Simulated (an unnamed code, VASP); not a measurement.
**One calculation of Rb3Na, two programs**

```
CELL_PARAMETERS angstrom
6.65026 -0.13521 -0.13521
-0.13521 6.65026 0.13521
-0.13521 0.13521 6.65026
ATOMIC_POSITIONS crystal
Rb 0.97476 0.50433 0.50433
Rb 0.49567 0.02524 0.50433
Rb 0.49567 0.50433 0.02524
Na 0.03389 0.96611 0.96611
```

Alike in both runs: task single point; functional PBEsol; k mesh 6 × 6 × 6; occupations gaussian, width 0.1 eV; no spin polarisation.

```csv
,VASP,unnamed code
version,VASP 6.6.1,unnamed code
potentials or method,"VASP PAW PBE potentials, release 64 (Rb_sv, Na_pv), cutoff 520 eV","scalar-relativistic, plane waves, PAW"
valence electrons in the cell,34,36
```

The unnamed code gave:

| Item | Value |
| --- | --- |
| gap on the k mesh at the Fermi level (eV) | none |
| pressure (GPa) | 0.0 |
| traceless stress, the component that is largest in VASP (GPa) | 0.10 |
| rms of the force components (eV/Å) | 0.065 |

**Question.** Which values does VASP return?

**Answer.** gap on the k mesh at the Fermi level (eV): none; pressure (GPa): 0.0; traceless stress, the component that is largest in VASP (GPa): 0.10; rms of the force components (eV/Å): 0.064.

VASP's potentials were made for PBE, not for PBEsol. Atom by atom the forces differ by 0.000 eV/Å (rms over components). A gap of «none» marks a metal or a gap that the smearing closes. VASP's potentials hold 34 valence electrons a cell and the unnamed code's 36, so a difference there can come from the potentials and not from the codes.

How long it took:

|  | VASP | unnamed code |
| --- | --- | --- |
| wall time | not given | 45 s |
| run on | 1 core | 1 thread |
| processor | Intel Xeon 6975P-C (Granite Rapids) | not recorded |
| launch command | `mpirun -np 1 vasp_std > vasp.out` | `dft run input.yaml --threads 1 --pin off --max-ram 1331MiB --backend cpu --events-out ev --progress --plain --runs-dir out` |

Each run was timed once on a host shared with other jobs, which can slow it. A run may also have computed things that aren't shown. The unnamed code was a development build. These times show the scale of the cost.
